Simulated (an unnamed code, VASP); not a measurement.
**AlP in two plane-wave programs**

One calculation is typed for both programs; each brings its own data sets. How far apart do they land? The cell is taken from a series of runs on this material, whose earlier steps may have relaxed, scaled, displaced or heated it; both programs get it as it stands.

Method: plane waves, with VASP 6.6.1 beside it; LDA, in the unnamed code.

### 1. Starting point

It takes space group F-43m (No. 216, cubic). Conventional cell: a = 5.427 Å, b = 5.427 Å, c = 5.427 Å, α = 90.00°, β = 90.00°, γ = 90.00°. Nearest to Al lie 4 P at 2.35 Å. Nearest to P lie 4 Al at 2.35 Å. Farther neighbours are not listed.

As a file:

```xyz
2
Lattice="-2.7134 0.0000 2.7134 0.0000 2.7134 2.7134 -2.7134 2.7134 0.0000" Properties=species:S:1:pos:R:3 pbc="T T T"
Al    0.0000    0.0000    0.0000
P    -1.3567    1.3567    1.3567
```

### 2. VASP: zone-centre phonons, LDA

Second derivatives magnify differences that forces hide, and they need a tight electronic threshold.

Lines of VASP's logs that name or quote its potential files are left out.

Input file INCAR:

```
SYSTEM = AlP
PREC = Accurate
ENCUT = 500
EDIFF = 1E-08
NELM = 120
ISMEAR = 0
SIGMA = 0.01
LREAL = .FALSE.
ALGO = Normal
GGA = PW92
NBANDS = 10
LORBIT = 11
LWAVE = .FALSE.
LCHARG = .FALSE.
ISIF = 2
IBRION = 8
LEPSILON = .TRUE.
LASPH = .TRUE.
GGA_COMPAT = .FALSE.
EFERMI = MIDGAP
KPAR = 2
```

Input file POSCAR:

```
AlP
1.0
   -2.7133883791      0.0000000000      2.7133883791
    0.0000000000      2.7133883791      2.7133883791
   -2.7133883791      2.7133883791      0.0000000000
Al P
1 1
Direct
    0.0000000000      0.0000000000      0.0000000000
    0.2500000000      0.2500000000      0.2500000000
```

Input file KPOINTS:

```
Automatic mesh
0
Gamma
8 8 8
0 0 0
```

The projector-augmented-wave data sets are Al and P (LDA family, release 64).

Launch:

```bash
$ mpirun -np 2 vasp_std
```

The program printed:

```text
[banner, memory and clock lines left out]
running    2 mpi-ranks, on    1 nodes
 distrk:  each k-point on    1 cores,    2 groups
 distr:  one band on    1 cores,    1 groups

 POSCAR found type information on POSCAR AlP
 POSCAR found :  2 types and       2 ions
|                                                                             |
|               ----> ADVICE to this user running VASP <----                  |
|                                                                             |
|     You enforced a specific xc type in the INCAR file but a different       |
|     [... a line on the potential file left out ...]
|     I HOPE YOU KNOW WHAT YOU ARE DOING!                                     |
|                                                                             |

 LDA part: xc-table for (Slater(with rela. corr.)+PW92), standard interpolation
 POSCAR, INCAR and KPOINTS ok, starting setup
 FFT: planning ... GRIDC
 FFT: planning ... GRID_SOFT
 FFT: planning ... GRID
 WAVECAR not read
 entering main loop
       N       E                     dE             d eps       ncg     rms          rms(c)
DAV:   1     0.102099596682E+02    0.10210E+02   -0.30962E+03   580   0.597E+02
DAV:   2    -0.110479461359E+02   -0.21258E+02   -0.20692E+02   748   0.910E+01
DAV:   3    -0.118430068672E+02   -0.79506E+00   -0.79383E+00   736   0.179E+01
DAV:   4    -0.118487706103E+02   -0.57637E-02   -0.57631E-02   694   0.183E+00
DAV:   5    -0.118488467665E+02   -0.76156E-04   -0.76156E-04   754   0.200E-01    0.471E+00
DAV:   6    -0.114791639699E+02    0.36968E+00   -0.73379E-01   650   0.338E+00    0.294E+00
DAV:   7    -0.114125713439E+02    0.66593E-01   -0.23587E-01   716   0.205E+00    0.146E+00
DAV:   8    -0.114075142532E+02    0.50571E-02   -0.17851E-02   626   0.663E-01    0.184E-01
DAV:   9    -0.114073541380E+02    0.16012E-03   -0.11850E-03   646   0.186E-01    0.565E-02
DAV:  10    -0.114073671384E+02   -0.13000E-04   -0.41997E-05   670   0.367E-02    0.172E-02
DAV:  11    -0.114073691610E+02   -0.20226E-05   -0.47124E-06   712   0.124E-02    0.133E-02
DAV:  12    -0.114073689254E+02    0.23558E-06   -0.15534E-06   646   0.538E-03    0.236E-03
DAV:  13    -0.114073689164E+02    0.90724E-08   -0.58358E-08   656   0.139E-03
   1 F= -.11407369E+02 E0= -.11407369E+02  d E =0.000000E+00
 Linear response reoptimize wavefunctions to high precision
DAV:   1    -0.114073689154E+02    0.10037E-08   -0.36787E-09   644   0.328E-04
DAV:   2    -0.114073689154E+02   -0.27512E-10   -0.35668E-11   332   0.455E-05
 Linear response G [H, r] |phi>, progress :
  Direction:   1
       N       E                     dE             d eps       ncg     rms
RMM:   1    -0.436695947871E+02   -0.43670E+02   -0.60221E+01  1455   0.422E+01
RMM:   2    -0.333514996515E+02    0.10318E+02   -0.32266E+00   964   0.113E+01
RMM:   3    -0.333577708705E+02   -0.62712E-02   -0.72730E-02   965   0.186E+00
RMM:   4    -0.333586564131E+02   -0.88554E-03   -0.60234E-04  1005   0.298E-01
RMM:   5    -0.333587662295E+02   -0.10982E-03    0.16583E-04  1008   0.521E-02
RMM:   6    -0.333587871478E+02   -0.20918E-04    0.27347E-05  1038   0.103E-02
RMM:   7    -0.333587897569E+02   -0.26091E-05    0.29100E-06  1037   0.204E-03
RMM:   8    -0.333587902599E+02   -0.50300E-06    0.14493E-06  1055   0.484E-04
RMM:   9    -0.333587902154E+02    0.44498E-07   -0.19892E-07   823   0.152E-04
RMM:  10    -0.333587901867E+02    0.28726E-07   -0.73448E-06   637   0.920E-05
RMM:  11    -0.333587901861E+02    0.58628E-09   -0.45436E-08   510   0.819E-05
 Linear response G [H, r] |phi>, progress :
  Direction:   2
       N       E                     dE             d eps       ncg     rms
RMM:   1    -0.452408034010E+02   -0.45241E+02   -0.43685E+01  1485   0.437E+01
RMM:   2    -0.325628203806E+02    0.12678E+02   -0.41793E+00   964   0.121E+01
RMM:   3    -0.325384329277E+02    0.24387E-01   -0.99008E-02   967   0.205E+00
RMM:   4    -0.325387968903E+02   -0.36396E-03   -0.80608E-04  1007   0.320E-01
RMM:   5    -0.325389144146E+02   -0.11752E-03    0.16463E-04  1003   0.553E-02
RMM:   6    -0.325389360214E+02   -0.21607E-04    0.29138E-05  1035   0.109E-02
RMM:   7    -0.325389387163E+02   -0.26949E-05    0.78116E-06  1039   0.214E-03
RMM:   8    -0.325389391808E+02   -0.46453E-06    0.35509E-06  1063   0.500E-04
RMM:   9    -0.325389396139E+02   -0.43309E-06    0.29690E-06   833   0.151E-04
RMM:  10    -0.325389396164E+02   -0.24230E-08   -0.52719E-06   654   0.873E-05
RMM:  11    -0.325389396169E+02   -0.58915E-09   -0.80988E-07   506   0.766E-05
RMM:  12    -0.325389396167E+02    0.24720E-09   -0.53847E-06   448   0.762E-05
RMM:  13    -0.325389396168E+02   -0.15076E-09   -0.41187E-08   376   0.759E-05
 Linear response G [H, r] |phi>, progress :
  Direction:   3
       N       E                     dE             d eps       ncg     rms
[...]
RMM:   7    -0.205462903981E+02   -0.43106E-07   -0.20592E-06  1024   0.242E-03
RMM:   8    -0.205462903962E+02    0.19151E-08   -0.80556E-06  1003   0.602E-04
RMM:   9    -0.205462904314E+02   -0.35217E-07    0.17048E-06   877   0.197E-04
RMM:  10    -0.205462904232E+02    0.82295E-08    0.29090E-06   688   0.117E-04
RMM:  11    -0.205462904209E+02    0.22824E-08   -0.13281E-06   537   0.102E-04
RMM:  12    -0.205462904212E+02   -0.32428E-09    0.51235E-06   440   0.101E-04
[...]
RMM:   3    -0.865369347819E+00    0.59809E-01   -0.42177E-02  3066   0.895E-01    0.747E-01
RMM:   4    -0.880935720956E+00   -0.15566E-01   -0.25978E-02  3139   0.735E-01    0.201E-01
RMM:   5    -0.895064327989E+00   -0.14129E-01   -0.10255E-03  3101   0.195E-01    0.506E-02
RMM:   6    -0.895288625300E+00   -0.22430E-03   -0.25959E-05  3222   0.325E-02    0.294E-02
RMM:   7    -0.895733525415E+00   -0.44490E-03   -0.25363E-06  3231   0.981E-03    0.164E-03
RMM:   8    -0.895763633465E+00   -0.30108E-04   -0.23055E-07  3334   0.226E-03    0.395E-04
RMM:   9    -0.895767871341E+00   -0.42379E-05   -0.54421E-08  3303   0.633E-04    0.317E-04
RMM:  10    -0.895768619716E+00   -0.74837E-06   -0.41521E-08  3072   0.123E-04    0.104E-04
RMM:  11    -0.895768434813E+00    0.18490E-06    0.85475E-08  2355   0.507E-05    0.719E-06
 change of polarisation eV/A/(eV/A) component  1 :     1.674    -0.505    -0.289
 dielectric tensor                  component  1 :     8.581    -2.287    -1.309
 Linear response to external field, progress :
  Direction:   2
       N       E                     dE             d eps       ncg     rms          rms(c)
RMM:   1    -0.896715746760E+00   -0.89672E+00   -0.37769E+00  4326   0.330E+00
RMM:   2    -0.925178445222E+00   -0.28463E-01   -0.13964E-02  3113   0.672E-01    0.146E+00
RMM:   3    -0.865369658293E+00    0.59809E-01   -0.42169E-02  3066   0.895E-01    0.747E-01
RMM:   4    -0.880935768378E+00   -0.15566E-01   -0.25975E-02  3141   0.735E-01    0.201E-01
RMM:   5    -0.895063898492E+00   -0.14128E-01   -0.10257E-03  3103   0.195E-01    0.506E-02
RMM:   6    -0.895288529109E+00   -0.22463E-03   -0.26030E-05  3224   0.325E-02    0.293E-02
RMM:   7    -0.895733409270E+00   -0.44488E-03   -0.25500E-06  3225   0.981E-03    0.164E-03
RMM:   8    -0.895763474139E+00   -0.30065E-04   -0.23241E-07  3328   0.226E-03    0.395E-04
RMM:   9    -0.895767717247E+00   -0.42431E-05   -0.30341E-08  3305   0.633E-04    0.317E-04
RMM:  10    -0.895768460364E+00   -0.74312E-06    0.10869E-07  3067   0.123E-04    0.105E-04
RMM:  11    -0.895768277340E+00    0.18302E-06    0.71355E-10  2368   0.512E-05    0.692E-06
 change of polarisation eV/A/(eV/A) component  2 :    -0.531     1.674     0.299
 dielectric tensor                  component  2 :    -2.404     8.581     1.356
 Linear response to external field, progress :
  Direction:   3
       N       E                     dE             d eps       ncg     rms          rms(c)
RMM:   1    -0.896702453244E+00   -0.89670E+00   -0.37768E+00  4325   0.330E+00
RMM:   2    -0.925178436218E+00   -0.28476E-01   -0.13963E-02  3112   0.672E-01    0.146E+00
RMM:   3    -0.865369273856E+00    0.59809E-01   -0.42174E-02  3066   0.895E-01    0.747E-01
RMM:   4    -0.880935694826E+00   -0.15566E-01   -0.25976E-02  3139   0.735E-01    0.201E-01
RMM:   5    -0.895064148824E+00   -0.14128E-01   -0.10254E-03  3102   0.195E-01    0.506E-02
RMM:   6    -0.895288718342E+00   -0.22457E-03   -0.25957E-05  3221   0.325E-02    0.293E-02
RMM:   7    -0.895733585076E+00   -0.44487E-03   -0.25331E-06  3225   0.981E-03    0.164E-03
RMM:   8    -0.895763661929E+00   -0.30077E-04   -0.23297E-07  3311   0.226E-03    0.395E-04
RMM:   9    -0.895767903328E+00   -0.42414E-05   -0.43370E-08  3317   0.633E-04    0.316E-04
RMM:  10    -0.895768649436E+00   -0.74611E-06    0.60514E-08  3057   0.123E-04    0.104E-04
RMM:  11    -0.895768464148E+00    0.18529E-06   -0.17506E-08  2345   0.510E-05    0.722E-06
 change of polarisation eV/A/(eV/A) component  3 :    -0.429     0.402     1.674
 dielectric tensor                  component  3 :    -1.941     1.819     8.581
 Linear response DOF=           2
 Linear response progress:
  Degree of freedom:   1/  2
       N       E                     dE             d eps       ncg     rms          rms(c)
RMM:   1    -0.707441299593E-02   -0.70744E-02   -0.34234E-04  4472   0.572E-01
RMM:   2    -0.594304709228E-02    0.11314E-02   -0.39402E-04  2966   0.134E-01    0.689E-02
RMM:   3    -0.588307265858E-02    0.59974E-04   -0.14536E-05  3113   0.295E-02    0.405E-02
RMM:   4    -0.587993525413E-02    0.31374E-05   -0.35139E-06  3021   0.269E-02    0.623E-03
RMM:   5    -0.587275702701E-02    0.71782E-05   -0.29684E-06  3167   0.629E-03    0.917E-04
RMM:   6    -0.587066283354E-02    0.20942E-05    0.68032E-07  3209   0.106E-03    0.400E-04
RMM:   7    -0.586914975870E-02    0.15131E-05    0.78166E-07  3213   0.381E-04    0.762E-05
RMM:   8    -0.586922176485E-02   -0.72006E-07    0.56722E-08  3263   0.741E-05    0.293E-05
RMM:   9    -0.586920386306E-02    0.17902E-07    0.15150E-07  3302   0.246E-05    0.286E-06
RMM:  10    -0.586920350465E-02    0.35841E-09    0.11790E-07  3369   0.648E-06    0.141E-06
RMM:  11    -0.586920262542E-02    0.87923E-09    0.92143E-08  2541   0.368E-06    0.221E-07
 first order change of Fermi-energy   0.92802E+00
 force on displaced ion       1 direction 1 : -10.389   0.000   0.000
 Born effective charge ion    1 direction 1 :   2.202   0.000   0.000
 Linear response progress:
  Degree of freedom:   2/  2
       N       E                     dE             d eps       ncg     rms          rms(c)
RMM:   1    -0.501871937403E-01   -0.50187E-01    0.39821E-02  4417   0.148E+00
RMM:   2    -0.490397831363E-01    0.11474E-02   -0.64340E-04  2958   0.212E-01    0.116E-01
RMM:   3    -0.493328713143E-01   -0.29309E-03   -0.98057E-05  3027   0.589E-02    0.613E-02
RMM:   4    -0.497964338379E-01   -0.46356E-03   -0.81657E-05  3043   0.448E-02    0.142E-02
RMM:   5    -0.497910536290E-01    0.53802E-05    0.10519E-06  3153   0.137E-02    0.600E-03
RMM:   6    -0.497925421912E-01   -0.14886E-05    0.46014E-07  3235   0.185E-03    0.518E-03
RMM:   7    -0.497962260821E-01   -0.36839E-05    0.79889E-08  3186   0.108E-03    0.771E-04
RMM:   8    -0.497955186265E-01    0.70746E-06    0.11483E-07  3270   0.202E-04    0.135E-04
RMM:   9    -0.497952371392E-01    0.28149E-06    0.37606E-08  3238   0.695E-05    0.130E-05
RMM:  10    -0.497952698098E-01   -0.32671E-07    0.85259E-09  3387   0.153E-05    0.943E-06
RMM:  11    -0.497952890799E-01   -0.19270E-07   -0.55531E-09  3295   0.802E-06    0.131E-06
RMM:  12    -0.497952837432E-01    0.53367E-08    0.34991E-08  2247   0.560E-06    0.390E-07
 first order change of Fermi-energy  -0.92864E+00
 force on displaced ion       2 direction 1 : -10.390   0.000   0.000
 Born effective charge ion    2 direction 1 :  -2.258   0.000   0.000
 Born effective charges drift removed
 Linear response finished
```

Hardware: 2 MPI ranks of Intel Xeon Platinum 8488C (Sapphire Rapids), shared host.

Parts of OUTCAR (step 2):

```text
ion  position               nearest neighbor table
   1  0.000  0.000  0.000-   2 2.35   2 2.35   2 2.35   2 2.35
   2  0.250  0.250  0.250-   1 2.35   1 2.35   1 2.35   1 2.35

  LATTYP: Found a face centered cubic cell.
 ALAT       =     5.4267767582

 Subroutine GETGRP returns: Found 24 space group operations
 (whereof 24 operations were pure point group operations)

The static configuration has the point symmetry T_d .

 Found     29 irreducible k-points:

   k-points           NKPTS =     29   k-points in BZ     NKDIM =     29   number of bands    NBANDS=     10

   dimension x,y,z NGX =    28 NGY =   28 NGZ =   28
   dimension x,y,z NGXF=    56 NGYF=   56 NGZF=   56

   ENCUT  =  500.0 eV  36.75 Ry    6.06 a.u.   7.00  7.00  7.00*2*pi/ulx,y,z

   NELECT =       8.0000    total number of electrons

 k-points in reciprocal lattice and weights: Automatic mesh
   0.00000000  0.00000000  0.00000000       0.002
   0.12500000  0.00000000  0.00000000       0.016
   0.25000000  0.00000000  0.00000000       0.016
   0.37500000  0.00000000  0.00000000       0.016
   0.50000000  0.00000000  0.00000000       0.008
   0.12500000  0.12500000  0.00000000       0.012
   0.25000000  0.12500000  0.00000000       0.047
   0.37500000  0.12500000  0.00000000       0.047
   0.50000000  0.12500000  0.00000000       0.047
[...]
-0.37500000  0.50000000  0.12500000       0.023
  -0.25000000  0.50000000  0.25000000       0.012

 average (electrostatic) potential at core
       1 -73.0879       2 -83.5847

  Total        0.0916065      0.0916065      0.0916065     -0.0000000     -0.0000000     -0.0000000
  in kB        3.6734240      3.6734240      3.6734240     -0.0000000     -0.0000000     -0.0000000
  external PRESSURE =       3.6734240 kB  Pullay stress =       0.0000000 kB

  energy-cutoff  :      500.00
  volume of cell :       39.95
      direct lattice vectors                 reciprocal lattice vectors
    -2.713388379  0.000000000  2.713388379    -0.184271446 -0.184271446  0.184271446
     0.000000000  2.713388379  2.713388379     0.184271446  0.184271446  0.184271446
    -2.713388379  2.713388379  0.000000000    -0.184271446  0.184271446 -0.184271446

 POSITION                                       TOTAL-FORCE (eV/Angst)
 -----------------------------------------------------------------------------------
      0.00000      0.00000      0.00000         0.000000     -0.000000      0.000000
     -1.35669      1.35669      1.35669        -0.000000      0.000000     -0.000000
 -----------------------------------------------------------------------------------
    total drift:                                0.000000     -0.000000     -0.000000

 MACROSCOPIC STATIC DIELECTRIC TENSOR (including local field effects in DFT)
 ------------------------------------------------------
           8.581331    -0.000000     0.000000
          -0.000000     8.581331    -0.000000
          -0.000000     0.000000     8.581331
 ------------------------------------------------------

 PIEZOELECTRIC TENSOR (including local field effects)  for field in x, y, z        (C/m^2)
          XX          YY          ZZ          XY          YZ          ZX
  --------------------------------------------------------------------------------
  x     0.00000    -0.00000    -0.00000     0.00000     0.67984     0.00000
  y    -0.00000     0.00000    -0.00000     0.00000     0.00000     0.67984
  z    -0.00000    -0.00000    -0.00000     0.67984     0.00000     0.00000

 BORN EFFECTIVE CHARGES (including local field effects) (in |e|, cummulative output)
 ---------------------------------------------------------------------------------
 ion    1
    1     2.22865     0.00000    -0.00000
    2    -0.00000     2.22865     0.00000
    3     0.00000     0.00000     2.22865
 ion    2
    1    -2.22865     0.00000     0.00000
    2     0.00000    -2.22865     0.00000
    3     0.00000    -0.00000    -2.22865

 Eigenvectors and eigenvalues of the dynamical matrix
 ----------------------------------------------------

   1 f  =   13.269683 THz    83.375875 2PiTHz  442.628968 cm-1    54.878973 meV
             X         Y         Z           dx          dy          dz
      0.000000  0.000000  0.000000     0.000000    0.731034    0.000000
     -1.356694  1.356694  1.356694     0.000000   -0.682341    0.000000

   2 f  =   13.269683 THz    83.375875 2PiTHz  442.628968 cm-1    54.878973 meV
             X         Y         Z           dx          dy          dz
      0.000000  0.000000  0.000000     0.731034    0.000000    0.000000
     -1.356694  1.356694  1.356694    -0.682341    0.000000    0.000000

   3 f  =   13.269683 THz    83.375875 2PiTHz  442.628968 cm-1    54.878973 meV
             X         Y         Z           dx          dy          dz
      0.000000  0.000000  0.000000     0.000000    0.000000    0.731034
     -1.356694  1.356694  1.356694     0.000000    0.000000   -0.682341

   4 f/i=    0.000506 THz     0.003178 2PiTHz    0.016873 cm-1     0.002092 meV
             X         Y         Z           dx          dy          dz
      0.000000  0.000000  0.000000    -0.682341    0.000000    0.000000
     -1.356694  1.356694  1.356694    -0.731034    0.000000    0.000000

   5 f/i=    0.000506 THz     0.003178 2PiTHz    0.016873 cm-1     0.002092 meV
             X         Y         Z           dx          dy          dz
      0.000000  0.000000  0.000000     0.000000   -0.682341    0.000000
     -1.356694  1.356694  1.356694     0.000000   -0.731034    0.000000

   6 f/i=    0.000506 THz     0.003178 2PiTHz    0.016873 cm-1     0.002092 meV
             X         Y         Z           dx          dy          dz
      0.000000  0.000000  0.000000     0.000000    0.000000   -0.682341
     -1.356694  1.356694  1.356694     0.000000    0.000000   -0.731034

 MACROSCOPIC STATIC DIELECTRIC TENSOR IONIC CONTRIBUTION
 ------------------------------------------------------
           2.165195    -0.000000    -0.000000
          -0.000000     2.165195     0.000000
          -0.000000     0.000000     2.165195
 ------------------------------------------------------

 ELASTIC MODULI CONTR FROM IONIC RELAXATION (kBar)
 Direction    XX          YY          ZZ          XY          YZ          ZX
 --------------------------------------------------------------------------------
 XX          -0.0000     -0.0000     -0.0000      0.0000      0.0000      0.0000
 YY          -0.0000     -0.0000     -0.0000      0.0000      0.0000      0.0000
 ZZ          -0.0000     -0.0000     -0.0000      0.0000      0.0000      0.0000
 XY           0.0000      0.0000      0.0000   -284.1122     -0.0000     -0.0000
 YZ           0.0000      0.0000      0.0000     -0.0000   -284.1122      0.0000
 ZX           0.0000      0.0000      0.0000     -0.0000      0.0000   -284.1122
 --------------------------------------------------------------------------------

 PIEZOELECTRIC TENSOR IONIC CONTR  for field in x, y, z        (C/m^2)
          XX          YY          ZZ          XY          YZ          ZX
  --------------------------------------------------------------------------------
  x     0.00000     0.00000     0.00000     0.00000    -0.73802     0.00000
  y     0.00000     0.00000     0.00000    -0.00000     0.00000    -0.73802
  z     0.00000     0.00000     0.00000    -0.73802    -0.00000    -0.00000
```

(Part 1 of 2 ends here.)

[Lines on the potential files, build, host, timing and source positions are cut from VASP's logs without a mark.]

[Logs are printed without paths, hosts, clocks, repeated set-up lines and the standing remarks that a program may print on its own settings, such as how far it seeks lower states.]

[Hosts, paths, dates, database ids (printed as entryN), source tags and the programs' standing remarks are cut or masked in the printed files.]

[VASP runs that did not converge can be left out without a line of their own.]
